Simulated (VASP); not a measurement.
# TaSnO3 (Pm-3m) in VASP: single point with r2SCAN

Aim: the single point of TaSnO3 with r2SCAN.

Everything below comes from runs of VASP 6.6.1. Logs are shortened: lines on timing, memory, paths and dates and some standing lists are left out, and cuts for length are marked.

### 1 The structure

Symmetry: Pm-3m, No. 221, cubic system. The conventional cell has a = 4.040 Å, b = 4.040 Å, c = 4.040 Å, α = 90.00°, β = 90.00°, γ = 90.00°. Around Ta (site symmetry m-3m) lie 6 O at 2.02 Å. Sn (site symmetry m-3m) has 12 O at 2.86 Å as nearest neighbours. Around O (site symmetry 4/mmm) lie 2 Ta at 2.02 Å.

### 2 Single point, r2SCAN

File POSCAR:

```
TaSnO3
1.0
    4.0395980555      0.0000000000      0.0000000000
    0.0000000000      4.0395980555      0.0000000000
    0.0000000000      0.0000000000      4.0395980555
Ta Sn O
1 1 3
Direct
    0.5000000000      0.5000000000      0.5000000000
    0.0000000000      0.0000000000      0.0000000000
    0.0000000000      0.5000000000      0.5000000000
    0.5000000000      0.0000000000      0.5000000000
    0.5000000000      0.5000000000      0.0000000000
```

File INCAR.step1:

```
ALGO = Normal
EDIFF = 1E-4
ENCUT = 520
GGA = PE
ISMEAR = 0
LASPH = T
LCHARG = F
LREAL = F
LWAVE = T
NBANDS = 30
NELM = 60
PREC = Accurate
SIGMA = 0.1
```

File INCAR.step2:

```
ALGO = Normal
EDIFF = 1E-6
ENCUT = 520
ISIF = 2
ISMEAR = 0
ISTART = 1
LASPH = T
LCHARG = F
LMIXTAU = T
LREAL = F
LWAVE = F
METAGGA = R2SCAN
NBANDS = 30
NELM = 60
PREC = Accurate
SIGMA = 0.1
```

File KPOINTS:

```
k-points
0
Gamma
  10 10 10
```

Potentials or basis: VASP PAW PBE potentials, release 64 (Ta_pv, Sn_d, O).

The run is started by

```sh
> cat potpaw_PBE.64/Ta_pv/POTCAR potpaw_PBE.64/Sn_d/POTCAR potpaw_PBE.64/O/POTCAR > POTCAR
> cp INCAR.step1 INCAR
> mpirun -np 1 vasp_std > vasp.out
> cp INCAR.step2 INCAR
> mpirun -np 1 vasp_std > vasp.out
```

OUTCAR:

```text
EDIFF = 1E-6
   ENCUT = 520
   ISIF = 2
   ISMEAR = 0
   ISTART = 1
   LASPH = T
   LREAL = F
   METAGGA = R2SCAN
   NELM = 60
   PREC = Accurate

 ion  position               nearest neighbor table
   1  0.500  0.500  0.500-   3 2.02   4 2.02   5 2.02   5 2.02   4 2.02   3 2.02   2 3.50   2 3.50
                             2 3.50   2 3.50   2 3.50   2 3.50   2 3.50   2 3.50
   2  0.000  0.000  0.000-   3 2.86   4 2.86   5 2.86   3 2.86   4 2.86   3 2.86   5 2.86   3 2.86
                             4 2.86   5 2.86   4 2.86   5 2.86   1 3.50   1 3.50   1 3.50   1 3.50
   3  0.000  0.500  0.500-   1 2.02   1 2.02   2 2.86   2 2.86   2 2.86   2 2.86
   4  0.500  0.000  0.500-   1 2.02   1 2.02   2 2.86   2 2.86   2 2.86   2 2.86
   5  0.500  0.500  0.000-   1 2.02   1 2.02   2 2.86   2 2.86   2 2.86   2 2.86

  LATTYP: Found a simple cubic cell.
 ALAT       =     4.0395980555

  Lattice vectors:

 A1 = (   4.0395980555,   0.0000000000,   0.0000000000)
 A2 = (   0.0000000000,   4.0395980555,   0.0000000000)
 A3 = (   0.0000000000,   0.0000000000,   4.0395980555)

Analysis of symmetry for initial positions (statically):
=====================================================================
 Subroutine PRICEL returns:
 Original cell was already a primitive cell.

 Routine SETGRP: Setting up the symmetry group for a
 simple cubic supercell.

 Subroutine GETGRP returns: Found 48 space group operations
 (whereof 48 operations were pure point group operations)
 out of a pool of 48 trial point group operations.

The static configuration has the point symmetry O_h .

Analysis of symmetry for dynamics (positions and initial velocities):
=====================================================================
 Subroutine PRICEL returns:
 Original cell was already a primitive cell.

 Routine SETGRP: Setting up the symmetry group for a
 simple cubic supercell.

 Subroutine GETGRP returns: Found 48 space group operations
 (whereof 48 operations were pure point group operations)
 out of a pool of 48 trial point group operations.

The dynamic configuration has the point symmetry O_h .

 Subroutine INISYM returns: Found 48 space group operations
 (whereof 48 operations are pure point group operations),
 and found     1 'primitive' translations

----------------------------------------------------------------------------------------

                                     Primitive cell

  volume of cell :      65.9196

  direct lattice vectors                    reciprocal lattice vectors
     4.039598055  0.000000000  0.000000000     0.247549381  0.000000000  0.000000000
     0.000000000  4.039598055  0.000000000     0.000000000  0.247549381  0.000000000
     0.000000000  0.000000000  4.039598055     0.000000000  0.000000000  0.247549381

  length of vectors
     4.039598055  4.039598055  4.039598055     0.247549381  0.247549381  0.247549381

  position of ions in fractional coordinates (direct lattice)
     0.500000000  0.500000000  0.500000000
     0.000000000  0.000000000  0.000000000
     0.000000000  0.500000000  0.500000000
     0.500000000  0.000000000  0.500000000
     0.500000000  0.500000000  0.000000000

  ion indices of the primitive-cell ions
   primitive index   ion index
                 1           1
                 2           2
                 3           3
                 4           4
                 5           5

----------------------------------------------------------------------------------------

 KPOINTS: k-points

Automatic generation of k-mesh.
 Grid dimensions read from file:
 generate k-points for:   10   10   10

 Generating k-lattice:

  Cartesian coordinates                     Fractional coordinates (reciprocal lattice)
     0.024754938  0.000000000  0.000000000     0.100000000  0.000000000  0.000000000
     0.000000000  0.024754938  0.000000000     0.000000000  0.100000000  0.000000000
     0.000000000  0.000000000  0.024754938     0.000000000  0.000000000  0.100000000

  Length of vectors
     0.024754938  0.024754938  0.024754938

  Shift w.r.t. Gamma in fractional coordinates (k-lattice)
     0.000000000  0.000000000  0.000000000

 Subroutine IBZKPT returns following result:
 ===========================================

 Found     56 irreducible k-points:

 Following reciprocal coordinates:
            Coordinates               Weight
  0.000000  0.000000  0.000000      1.000000
  0.100000  0.000000  0.000000      6.000000
  0.200000  0.000000  0.000000      6.000000
  0.300000  0.000000  0.000000      6.000000
  0.400000  0.000000  0.000000      6.000000
  0.500000  0.000000  0.000000      3.000000
[... 16 lines left out ...]
  0.200000  0.100000  0.100000     24.000000
  0.300000  0.100000  0.100000     24.000000
 [... further k-points ...]
   k-points           NKPTS =     56   k-points in BZ     NKDIM =     56   number of bands    NBANDS=     30
   number of dos      NEDOS =    301   number of ions     NIONS =      5
   total plane-waves  NPLWV =  27000
   dimension x,y,z NGX =    30 NGY =   30 NGZ =   30
   dimension x,y,z NGXF=    60 NGYF=   60 NGZF=   60
   ions per type =               1   1   3
   NGX,Y,Z   is equivalent  to a cutoff of  12.35, 12.35, 12.35 a.u.
   NGXF,Y,Z  is equivalent  to a cutoff of  24.69, 24.69, 24.69 a.u.
 SYSTEM =  unknown system
   PREC   = accura    normal or accurate (medium, high low for compatibility)
   ISTART =      1    job   : 0-new  1-cont  2-samecut
   ICHARG =      0    charge: 1-file 2-atom 10-const
   ISPIN  =      1    spin polarized calculation?
   LNONCOLLINEAR =      F non collinear calculations
   LSORBIT =      F    spin-orbit coupling
   LASPH  =      T    aspherical Exc in radial PAW
   ENCUT  =  520.0 eV  38.22 Ry    6.18 a.u.   7.51  7.51  7.51*2*pi/ulx,y,z
   NELM   =     60;   NELMIN=  2; NELMDL=  0     # of ELM steps
   EDIFF  = 0.1E-05   stopping-criterion for ELM
   LREAL  =      F    real-space projection
[... 7 lines left out ...]
   TEBEG  =    0.0;   TEEND  =   0.0 temperature during run
   PSTRESS=    0.0 pullay stress
   NELECT =      43.0000    total number of electrons
   NUPDOWN=      -1.0000    fix difference up-down
   EMIN   =  10.00;   EMAX   =-10.00  energy-range for DOS
   EFERMI =   0.00;   METHOD = LEGACY
   ISMEAR =     0;   SIGMA  =   0.10  broadening in eV -4-tet -1-fermi 0-gaus
   EFERMI_NEDOS =   21; number of points for ismear=-14 and -15
   IALGO  =     38    algorithm
   IMIX   =      4    mixing-type and parameters
     AMIX     =   0.40;   BMIX     =  1.00
     AMIX_MAG =   1.60;   BMIX_MAG =  1.00
  volume/ion in A,a.u.               =      13.18        88.97
  Fermi-wavevector in a.u.,A,eV,Ry     =   1.419797  2.683027 27.426932  2.015823
  Thomas-Fermi vector in A             =   2.540779
   LORBIT       =      0    0 simple, 1 ext, 2 COOP (PROOUT), +10 PAW based schemes
   METAGGA = R2SCAN    functional components
   LHFCALC =     F    Hartree Fock is set to
   AEXX    =    0.0000 exact exchange contribution
   IVDW    =     0    specifies the selected vdW correction
   LEPSILON=     F    determine dielectric tensor
   LRPA    =     F    only Hartree local field effects (RPA)
 non-spin polarized calculation
 Gauss-broadening in eV      SIGMA  =   0.10
  energy-cutoff  :      520.00
  volume of cell :       65.92
 maximum number of plane-waves:      1800
   NGX = 15   NGY = 15   NGZ = 15

 number of electron      42.9999991 magnetization

 Free energy of the ion-electron system (eV)
  ---------------------------------------------------
  ext. energy  EPLUGINS =         0.00000000
  ---------------------------------------------------
  free energy    TOTEN  =      -101.56477016 eV

  energy without entropy =     -101.55602093  energy(sigma->0) =     -101.56039555

 E-fermi :   8.0957     XC(G=0): -12.0939

 val. band max:        8.0847857775   @ k =   0.5000   0.2000   0.2000
 cond. band min:       8.1537065264   @ k =   0.2000   0.2000   0.2000
 fundamental gap:      0.0689207490
 Fermi energy:         8.0957214768

 k-point     1 :       0.0000    0.0000    0.0000
  band No.  band energies     occupation
      1     -30.0956      2.00000
      2     -30.0956      2.00000
      3     -30.0956      2.00000
      4     -16.0299      2.00000
      5     -16.0299      2.00000
      6     -15.9855      2.00000
[... 22 lines left out ...]
     29      11.6629      0.00000
     30      14.2295      0.00000

 k-point     2 :       0.1000    0.0000    0.0000
  band No.  band energies     occupation
      1     -30.1052      2.00000
      2     -30.0953      2.00000
      3     -30.0953      2.00000
      4     -16.0276      2.00000
      5     -16.0264      2.00000
      6     -15.9863      2.00000
[... 22 lines left out ...]
     29      12.0897      0.00000
     30      14.3764      0.00000

 k-point     3 :       0.2000    0.0000    0.0000
  band No.  band energies     occupation
      1     -30.1302      2.00000
      2     -30.0945      2.00000
      3     -30.0945      2.00000
      4     -16.0216      2.00000
      5     -16.0172      2.00000
      6     -15.9885      2.00000
[... 22 lines left out ...]
     29      12.9369      0.00000
     30      14.7843      0.00000

 k-point     4 :       0.3000    0.0000    0.0000
  band No.  band energies     occupation
      1     -30.1608      2.00000
      2     -30.0935      2.00000
      3     -30.0935      2.00000
      4     -16.0141      2.00000
      5     -16.0060      2.00000
      6     -15.9913      2.00000
[... 22 lines left out ...]
     29      13.6562      0.00000
     30      15.3480      0.00000

 k-point     5 :       0.4000    0.0000    0.0000
  band No.  band energies     occupation
      1     -30.1853      2.00000
      2     -30.0927      2.00000
      3     -30.0927      2.00000
      4     -16.0080      2.00000
      5     -15.9970      2.00000
      6     -15.9935      2.00000
[... 22 lines left out ...]
     29      14.0459      0.00000
     30      15.8735      0.00000
[... 526 lines left out ...]
     29      16.4407      0.00000
     30      17.1285      0.00000

 k-point    22 :       0.1000    0.1000    0.1000
  band No.  band energies     occupation
      1     -30.1048      2.00000
      2     -30.1045      2.00000
      3     -30.1045      2.00000
      4     -16.0217      2.00000
      5     -16.0217      2.00000
      6     -15.9878      2.00000
[... 22 lines left out ...]
     29      12.3035      0.00000
     30      15.1593      0.00000

 k-point    23 :       0.2000    0.1000    0.1000
  band No.  band energies     occupation
      1     -30.1295      2.00000
      2     -30.1038      2.00000
      3     -30.1037      2.00000
      4     -16.0169      2.00000
      5     -16.0132      2.00000
      6     -15.9915      2.00000
[... 22 lines left out ...]
     29      13.2016      0.00000
     30      15.4461      0.00000

 k-point    24 :       0.3000    0.1000    0.1000
  band No.  band energies     occupation
      1     -30.1601      2.00000
      2     -30.1028      2.00000
      3     -30.1027      2.00000
      4     -16.0107      2.00000
      5     -16.0032      2.00000
      6     -15.9957      2.00000
[... 22 lines left out ...]
     29      13.9956      0.00000
     30      15.8792      0.00000

 [... further k-points ...]
[... 5 lines left out ...]
  --------------------------------------------------------------------------------------
  -------------------------------------------------------------------------------------
  Total        0.2947480      0.2947480      0.2947480      0.0000000      0.0000000      0.0000000
  in kB        7.1638579      7.1638579      7.1638579      0.0000000      0.0000000      0.0000000
  external PRESSURE =       7.1638579 kB  Pullay stress =       0.0000000 kB

 VOLUME and BASIS-vectors are now :
 -----------------------------------------------------------------------------
  energy-cutoff  :      520.00
  volume of cell :       65.92
      direct lattice vectors                 reciprocal lattice vectors
     4.039598055  0.000000000  0.000000000     0.247549381  0.000000000  0.000000000
     0.000000000  4.039598055  0.000000000     0.000000000  0.247549381  0.000000000
     0.000000000  0.000000000  4.039598055     0.000000000  0.000000000  0.247549381

 POSITION                                       TOTAL-FORCE (eV/Angst)
 -----------------------------------------------------------------------------------
      2.01980      2.01980      2.01980         0.000000      0.000000      0.000000
      0.00000      0.00000      0.00000         0.000000      0.000000      0.000000
      0.00000      2.01980      2.01980         0.000000      0.000000      0.000000
      2.01980      0.00000      2.01980         0.000000      0.000000      0.000000
      2.01980      2.01980      0.00000         0.000000      0.000000      0.000000
 -----------------------------------------------------------------------------------
    total drift:                                0.000000      0.000000     -0.000000

  FREE ENERGIE OF THE ION-ELECTRON SYSTEM (eV)
  ---------------------------------------------------
  free  energy   TOTEN  =      -101.5647701591 eV

  energy  without entropy=     -101.5560209336  energy(sigma->0) =     -101.56039555
```

Run time: 4.4 min. Hardware: 1 thread of Intel Xeon 6975P-C, shared host; peak memory 0.25 GiB.

Results:

- Free energy: -101.5648 eV
- Pressure: 0.7 GPa
- Band gap on the k mesh: none (metal or under the smearing width)

Levels at points of the mesh, in eV from the Fermi level:
```csv
k point,band 19,band 20,band 21,band 22,band 23,band 24
"(0.00, 0.00, 0.00)",-4.88,-4.88,-4.88,-0.79,-0.79,-0.79
"(0.50, 0.00, 0.00)",-4.88,-4.88,-3.21,-0.78,-0.71,1.48
"(0.50, 0.50, 0.00)",-5.65,-4.44,-4.16,1.18,1.30,1.30
"(0.50, 0.50, 0.50)",-4.16,-4.16,-4.16,2.34,2.34,2.34
```

Caveat: the PAW data sets were made with another functional, which shifts forces and pressure a little; an odd number of electrons without spin polarisation forces a metal; a magnetic or distorted state may lie lower. The run has no spin-orbit coupling, so splittings on Ta are missing.
